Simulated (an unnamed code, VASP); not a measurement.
# YV6Sn6 in two plane-wave programs, part 2 of 2

Wanted: the spread between two codes on one cell, functional and k mesh. The two relaxations start from unlike cells of this crystal (the structure described is the unnamed code's start), so only their ends are compared.

VASP 6.6.1 and the unnamed code.

So far: Starting point; the unnamed code: relaxation of cell and atoms, BLYP.

### 3. VASP: relaxation of cell and atoms, BLYP

Level of this step: BLYP, no spin polarisation; plane waves and PAW (Y_sv, V_sv, Sn_d) (VASP).

Its own start cell and the same functional (in two slightly different forms), mesh and smearing now go to VASP, with its own data sets.

Lines of VASP's logs that name or quote its potential files are left out.

INCAR

```
SYSTEM = YV6Sn6
PREC = Accurate
ENCUT = 500
EDIFF = 1E-07
NELM = 120
ISMEAR = 0
SIGMA = 0.1
LREAL = .FALSE.
ALGO = Normal
GGA = B5
ALDAX = 1
AGGAX = 1
AGGAC = 1
ALDAC = 0
NBANDS = 107
LASPH = .TRUE.
LORBIT = 11
LWAVE = .FALSE.
LCHARG = .FALSE.
ISIF = 3
IBRION = 2
NSW = 80
EDIFFG = -0.005
GGA_COMPAT = .FALSE.
NELMIN = 4
KPAR = 4
```

POSCAR

```
YV6Sn6
1.0
    5.5996229247     -0.0000000128      0.0000000000
   -2.7998119844      4.8494161788      0.0000000000
    0.0000000000      0.0000000000      9.4116881843
Y V Sn
1 6 6
Direct
    0.0000000000      0.0000000000      0.0000000000
    0.5000000000      0.0000000000      0.7511213044
    0.0000000000      0.5000000000      0.7511213044
    0.5000000000      0.5000000000      0.7511213044
    0.5000000000      0.0000000000      0.2488786956
    0.0000000000      0.5000000000      0.2488786956
    0.5000000000      0.5000000000      0.2488786956
    0.0000000000      0.0000000000      0.6755469919
    0.0000000000      0.0000000000      0.3244530082
    0.3333333333      0.6666666667      0.5000000000
    0.6666666667      0.3333333333      0.5000000000
    0.3333333333      0.6666666667      0.0000000000
    0.6666666667      0.3333333333      0.0000000000
```

KPOINTS

```
Automatic mesh
0
Gamma
6 6 4
0 0 0
```

The projector-augmented-wave data sets are Y_sv, V_sv and Sn_d (PBE family, release 64).

Run with:

```
$ mpirun -np 4 vasp_std
```

Numbers of over 12 decimals in the logs are rounded to 6 here.

The log of the run:

```text
[banner, memory and clock lines left out]
running    4 mpi-ranks, on    1 nodes
 distrk:  each k-point on    1 cores,    4 groups
 distr:  one band on    1 cores,    1 groups

 POSCAR found type information on POSCAR Y V Sn
 POSCAR found :  3 types and      13 ions
|                                                                             |
|               ----> ADVICE to this user running VASP <----                  |
|                                                                             |
|     You enforced a specific xc type in the INCAR file but a different       |
|     [... a line on the potential file left out ...]
|     I HOPE YOU KNOW WHAT YOU ARE DOING!                                     |
|                                                                             |

 LDA part: xc-table for (Slater(with rela. corr.)+VWN5), standard interpolation
 POSCAR, INCAR and KPOINTS ok, starting setup
 FFT: planning ... GRIDC
 FFT: planning ... GRID_SOFT
 FFT: planning ... GRID
 WAVECAR not read
 entering main loop
       N       E                     dE             d eps       ncg     rms          rms(c)
DAV:   1     0.293612198137E+04    0.29361E+04   -0.81031E+04  4638   0.238E+03
DAV:   2     0.394502439670E+03   -0.25416E+04   -0.24889E+04  4494   0.769E+02
DAV:   3    -0.349723994735E+02   -0.42947E+03   -0.40764E+03  4497   0.284E+02
DAV:   4    -0.795176094856E+02   -0.44545E+02   -0.42483E+02  6076   0.867E+01
DAV:   5    -0.814924758421E+02   -0.19749E+01   -0.19615E+01  6828   0.172E+01    0.459E+01
DAV:   6    -0.797611561332E+02    0.17313E+01   -0.10985E+02  6193   0.354E+01    0.215E+01
DAV:   7    -0.748292372180E+02    0.49319E+01   -0.66557E+01  5557   0.290E+01    0.218E+01
DAV:   8    -0.724405978271E+02    0.23886E+01   -0.10258E+01  4927   0.110E+01    0.882E+00
DAV:   9    -0.724297516647E+02    0.10846E-01   -0.18872E+00  6252   0.355E+00    0.399E+00
DAV:  10    -0.724369079085E+02   -0.71562E-02   -0.15920E-01  5790   0.154E+00    0.138E+00
DAV:  11    -0.724284291424E+02    0.84788E-02   -0.25858E-02  6116   0.680E-01    0.438E-01
DAV:  12    -0.724278801352E+02    0.54901E-03   -0.33393E-03  6305   0.205E-01    0.169E-01
DAV:  13    -0.724276469676E+02    0.23317E-03   -0.10516E-03  5841   0.110E-01    0.878E-02
DAV:  14    -0.724276488089E+02   -0.18413E-05   -0.10562E-04  6220   0.374E-02    0.258E-02
DAV:  15    -0.724276512392E+02   -0.24303E-05   -0.11849E-05  6393   0.137E-02    0.145E-02
DAV:  16    -0.724276504898E+02    0.74939E-06   -0.26027E-06  5860   0.577E-03    0.259E-03
DAV:  17    -0.724276500843E+02    0.40557E-06   -0.47582E-07  4556   0.316E-03    0.123E-03
DAV:  18    -0.724276500609E+02    0.23418E-07   -0.69678E-08  3036   0.106E-03
   1 F= -.72427650E+02 E0= -.72411675E+02  d E =-.724277E+02
 curvature:   0.00 expect dE= 0.000E+00 dE for cont linesearch  0.000E+00
 trial: gam= 0.00000 g(F)=  0.690E-06 g(S)=  0.579E-04 ort = 0.000E+00 (trialstep = 0.100E+01)
 search vector abs. value=  0.586E-04
 bond charge predicted
       N       E                     dE             d eps       ncg     rms          rms(c)
DAV:   1    -0.724294840748E+02   -0.18340E-02   -0.34008E-02  5345   0.116E+00    0.384E-01
DAV:   2    -0.724294980963E+02   -0.14022E-04   -0.21130E-02  5416   0.569E-01    0.348E-01
DAV:   3    -0.724277715125E+02    0.17266E-02   -0.74623E-03  5506   0.309E-01    0.804E-02
DAV:   4    -0.724276860731E+02    0.85439E-04   -0.64604E-04  5544   0.110E-01    0.462E-02
DAV:   5    -0.724276829312E+02    0.31420E-05   -0.47747E-05  6483   0.218E-02    0.372E-02
DAV:   6    -0.724276781403E+02    0.47909E-05   -0.14951E-05  5926   0.127E-02    0.114E-02
DAV:   7    -0.724276746951E+02    0.34452E-05   -0.41814E-06  6008   0.724E-03    0.502E-03
DAV:   8    -0.724276735257E+02    0.11694E-05   -0.90452E-07  5505   0.357E-03    0.263E-03
DAV:   9    -0.724276733382E+02    0.18745E-06   -0.16984E-07  3902   0.118E-03    0.675E-04
DAV:  10    -0.724276733377E+02    0.52387E-09   -0.26141E-08  2441   0.898E-04
   2 F= -.72427673E+02 E0= -.72411663E+02  d E =-.232769E-04
 trial-energy change:   -0.000023  1 .order   -0.000006   -0.000059    0.000046
 step:   0.7447(harm=  0.5583)  dis= 0.00005  next Energy=   -72.427679 (dE=-0.289E-04)
 reached required accuracy - stopping structural energy minimisation
```

Parts of OUTCAR (step 3):

```text
ion  position               nearest neighbor table
   1  0.000  0.000  0.000-   8 3.05   9 3.05  13 3.23  12 3.23  13 3.23  12 3.23  13 3.23  12 3.23

  LATTYP: Found a hexagonal cell.
 ALAT       =     5.5996229247
 C/A-ratio  =     1.6807717789

 Subroutine GETGRP returns: Found 24 space group operations
 (whereof 24 operations were pure point group operations)

The static configuration has the point symmetry D_6h.

 Found     21 irreducible k-points:

   k-points           NKPTS =     21   k-points in BZ     NKDIM =     21   number of bands    NBANDS=    107

   dimension x,y,z NGX =    42 NGY =   42 NGZ =   70
   dimension x,y,z NGXF=    84 NGYF=   84 NGZF=  140

   ENCUT  =  500.0 eV  36.75 Ry    6.06 a.u.  10.21 10.21 17.16*2*pi/ulx,y,z

   NELECT =     173.0000    total number of electrons

 k-points in reciprocal lattice and weights: Automatic mesh
   0.00000000  0.00000000  0.00000000       0.007
   0.16666667  0.00000000  0.00000000       0.042
   0.33333333  0.00000000  0.00000000       0.042
   0.50000000  0.00000000  0.00000000       0.021
   0.16666667  0.16666667  0.00000000       0.042
   0.33333333  0.16666667  0.00000000       0.083
   0.33333333  0.33333333  0.00000000       0.014
   0.00000000  0.00000000  0.25000000       0.014
   0.16666667  0.00000000  0.25000000       0.083
[...]
0.33333333  0.16666667  0.50000000       0.083
   0.33333333  0.33333333  0.50000000       0.014

 average (electrostatic) potential at core
       1 -31.5595       2 -71.1548       3 -71.1548       4 -71.1548       5 -71.1548
       6 -71.1548       7 -71.1548       8 -97.4093       9 -97.4093      10 -97.7174
      11 -97.7174      12 -97.6157      13 -97.6157

 E-fermi :   9.2714

 k-point     1 :       0.0000    0.0000    0.0000
  band No.  band energies     occupation
    ...
     83       8.2503      2.00000
     84       8.2503      2.00000
     85       8.3394      2.00000
     86       8.5083      2.00000
     87       8.5083      2.00000
     88       9.5897      0.00001
     89       9.5897      0.00001
     90      10.2705      0.00000
     91      10.3331      0.00000
     92      10.4727      0.00000
    ...

 k-point     2 :       0.1667    0.0000    0.0000
  band No.  band energies     occupation
    ...
     83       8.3152      2.00000
     84       8.3317      2.00000
     85       8.3921      2.00000
     86       8.6248      2.00000
     87       8.6615      2.00000
     88       9.6002      0.00000
     89       9.6572      0.00000
     90      10.2192      0.00000
     91      10.2233      0.00000
     92      10.3160      0.00000
    ...

 k-point     3 :       0.3333    0.0000    0.0000
  band No.  band energies     occupation
    ...
     83       8.6159      2.00000
     84       8.6624      2.00000
     85       8.7947      2.00000
     86       8.9745      1.99997
     87       8.9968      1.99990
     88       9.5111      0.00070
     89       9.5959      0.00000
     90       9.8870      0.00000
     91       9.9157      0.00000
     92      10.0343      0.00000
    ...

  Total       -0.0584769     -0.0584769     -0.0631734      0.0000000      0.0000000     -0.0000000
  in kB       -0.3663088     -0.3663089     -0.3957284      0.0000000      0.0000000     -0.0000000
  external PRESSURE =      -0.3761154 kB  Pullay stress =       0.0000000 kB

  energy-cutoff  :      500.00
  volume of cell :      255.77
      direct lattice vectors                 reciprocal lattice vectors
     5.600723694 -0.000000013 -0.000000000     0.178548355  0.103084950  0.000000000
    -2.800362369  4.850369473  0.000000000     0.000000000  0.206169861  0.000000000
     0.000000000 -0.000000000  9.415181239     0.000000000  0.000000000  0.106211445

 POSITION                                       TOTAL-FORCE (eV/Angst)
 -----------------------------------------------------------------------------------
      0.00000      0.00000      0.00000         0.000000     -0.000000      0.000000
      2.80036     -0.00000      7.07201         0.000000     -0.000000      0.000852
     -1.40018      2.42518      7.07201         0.000000     -0.000000      0.000852
      1.40018      2.42518      7.07201         0.000000     -0.000000      0.000852
      2.80036     -0.00000      2.34317        -0.000000      0.000000     -0.000852
     -1.40018      2.42518      2.34317        -0.000000      0.000000     -0.000852
      1.40018      2.42518      2.34317        -0.000000      0.000000     -0.000852
      0.00000     -0.00000      6.36035         0.000000     -0.000000      0.003152
      0.00000     -0.00000      3.05483        -0.000000      0.000000     -0.003152
     -0.00000      3.23358      4.70759         0.000000     -0.000000      0.000000
      2.80036      1.61679      4.70759        -0.000000      0.000000      0.000000
     -0.00000      3.23358     -0.00000         0.000000     -0.000000      0.000000
      2.80036      1.61679     -0.00000        -0.000000      0.000000      0.000000
 -----------------------------------------------------------------------------------
    total drift:                               -0.000000      0.000000     -0.000001

  FREE ENERGIE OF THE ION-ELECTRON SYSTEM (eV)
  ---------------------------------------------------
  free  energy   TOTEN  =       -72.4276733377 eV

  energy  without entropy=      -72.3956524192  energy(sigma->0) =      -72.41166288

 reached required accuracy - stopping structural energy minimisation

 total charge
# of ion       s       p       d       f       tot
--------------------------------------------------
    1        2.164   6.316   1.076   0.024   9.580
    2        2.233   6.159   3.078   0.000  11.471
    3        2.233   6.159   3.078   0.000  11.471
    4        2.233   6.159   3.078   0.000  11.471
    5        2.233   6.159   3.078   0.000  11.471
    6        2.233   6.159   3.078   0.000  11.471
    7        2.233   6.159   3.078   0.000  11.471
    8        1.153   1.271   9.994   0.000  12.418
    9        1.153   1.271   9.994   0.000  12.418
   10        1.176   1.214  10.006   0.000  12.397
   11        1.176   1.214  10.006   0.000  12.397
   12        1.145   1.359  10.011   0.000  12.515
   13        1.145   1.359  10.011   0.000  12.515
--------------------------------------------------
tot         22.512  50.959  79.569   0.024 153.064

[... 3 further parts left out ...]
```

CONTCAR:

```
YV6Sn6
   1.00000000000000
     5.6007236939427401   -0.0000000129235326   -0.0000000000000000
    -2.8003623692287976    4.8503694732656788    0.0000000000000000
     0.0000000000000000   -0.0000000000000000    9.4151812392962704
  Y               V               Sn
     1     6     6
Direct
     0.0000000000000000    0.0000000000000000    0.0000000000000000
     0.5000000000000000    0.0000000000000000    0.7511286691301458
     0.0000000000000000    0.5000000000000000    0.7511286691301458
     0.5000000000000000    0.5000000000000000    0.7511286691301458
     0.5000000000000000    0.0000000000000000    0.2488713308698543
     0.0000000000000000    0.5000000000000000    0.2488713308698543
     0.5000000000000000    0.5000000000000000    0.2488713308698543
     0.0000000000000000    0.0000000000000000    0.6755419775977513
     0.0000000000000000    0.0000000000000000    0.3244580225022506
     0.3333333332999970    0.6666666667000030    0.5000000000000000
     0.6666666667000030    0.3333333332999970    0.5000000000000000
     0.3333333332999970    0.6666666667000030    0.0000000000000000
     0.6666666667000030    0.3333333332999970    0.0000000000000000
```

This run has no spin polarisation, so a moment on V, if there is one, isn't seen. Its electron count is odd, so without a moment it is a metal by construction. The run keeps the 24 symmetry operations of its start, so it cannot find a distortion of lower symmetry.

### 4. Differences

Known differences besides the potentials themselves: the cutoff is 420 eV in the unnamed code and 500 eV in VASP; the unnamed code makes its cores anew for this functional, VASP keeps those of its PBE data sets; VASP's log shows a relativistic correction to its local exchange, the unnamed code's none; the unnamed code adds a Pulay correction to the stress that steers its cell, VASP none. Total energies have different zeros and are not compared.

The two programs side by side:

| quantity | unnamed code | VASP | difference |
| --- | --- | --- | --- |
| volume (Å³) | 255.37 | 255.77 | -0.15 % |
| edge a after relaxation, in the typed setting (Å) | 5.597 | 5.601 | -0.06 % |
| edge c after relaxation, in the typed setting (Å) | 9.413 | 9.415 | -0.03 % |

### 5. What came out

| Property | Result |
| --- | --- |
| difference in volume (relaxation of cell and atoms, BLYP) | -0.15 % |

In words: The difference in volume is -0.15 % (relaxation of cell and atoms, BLYP), within the 1.2 % picked in this series as the mark of a large difference, as far as the stopping tolerances let one tell. 2 further pairs of this series are not shown here. Such differences can come from data sets, numerical settings and the points named under the comparisons, not from the functional's error against experiment.

[Lines on the potential files, build, host, timing and source positions are cut from VASP's logs without a mark.]

[Logs are printed without paths, hosts, clocks, repeated set-up lines and the standing remarks that a program may print on its own settings, such as how far it seeks lower states.]

[Hosts, paths, dates, database ids (printed as entryN), source tags and the programs' standing remarks are cut or masked in the printed files.]

[VASP runs that did not converge can be left out without a line of their own.]
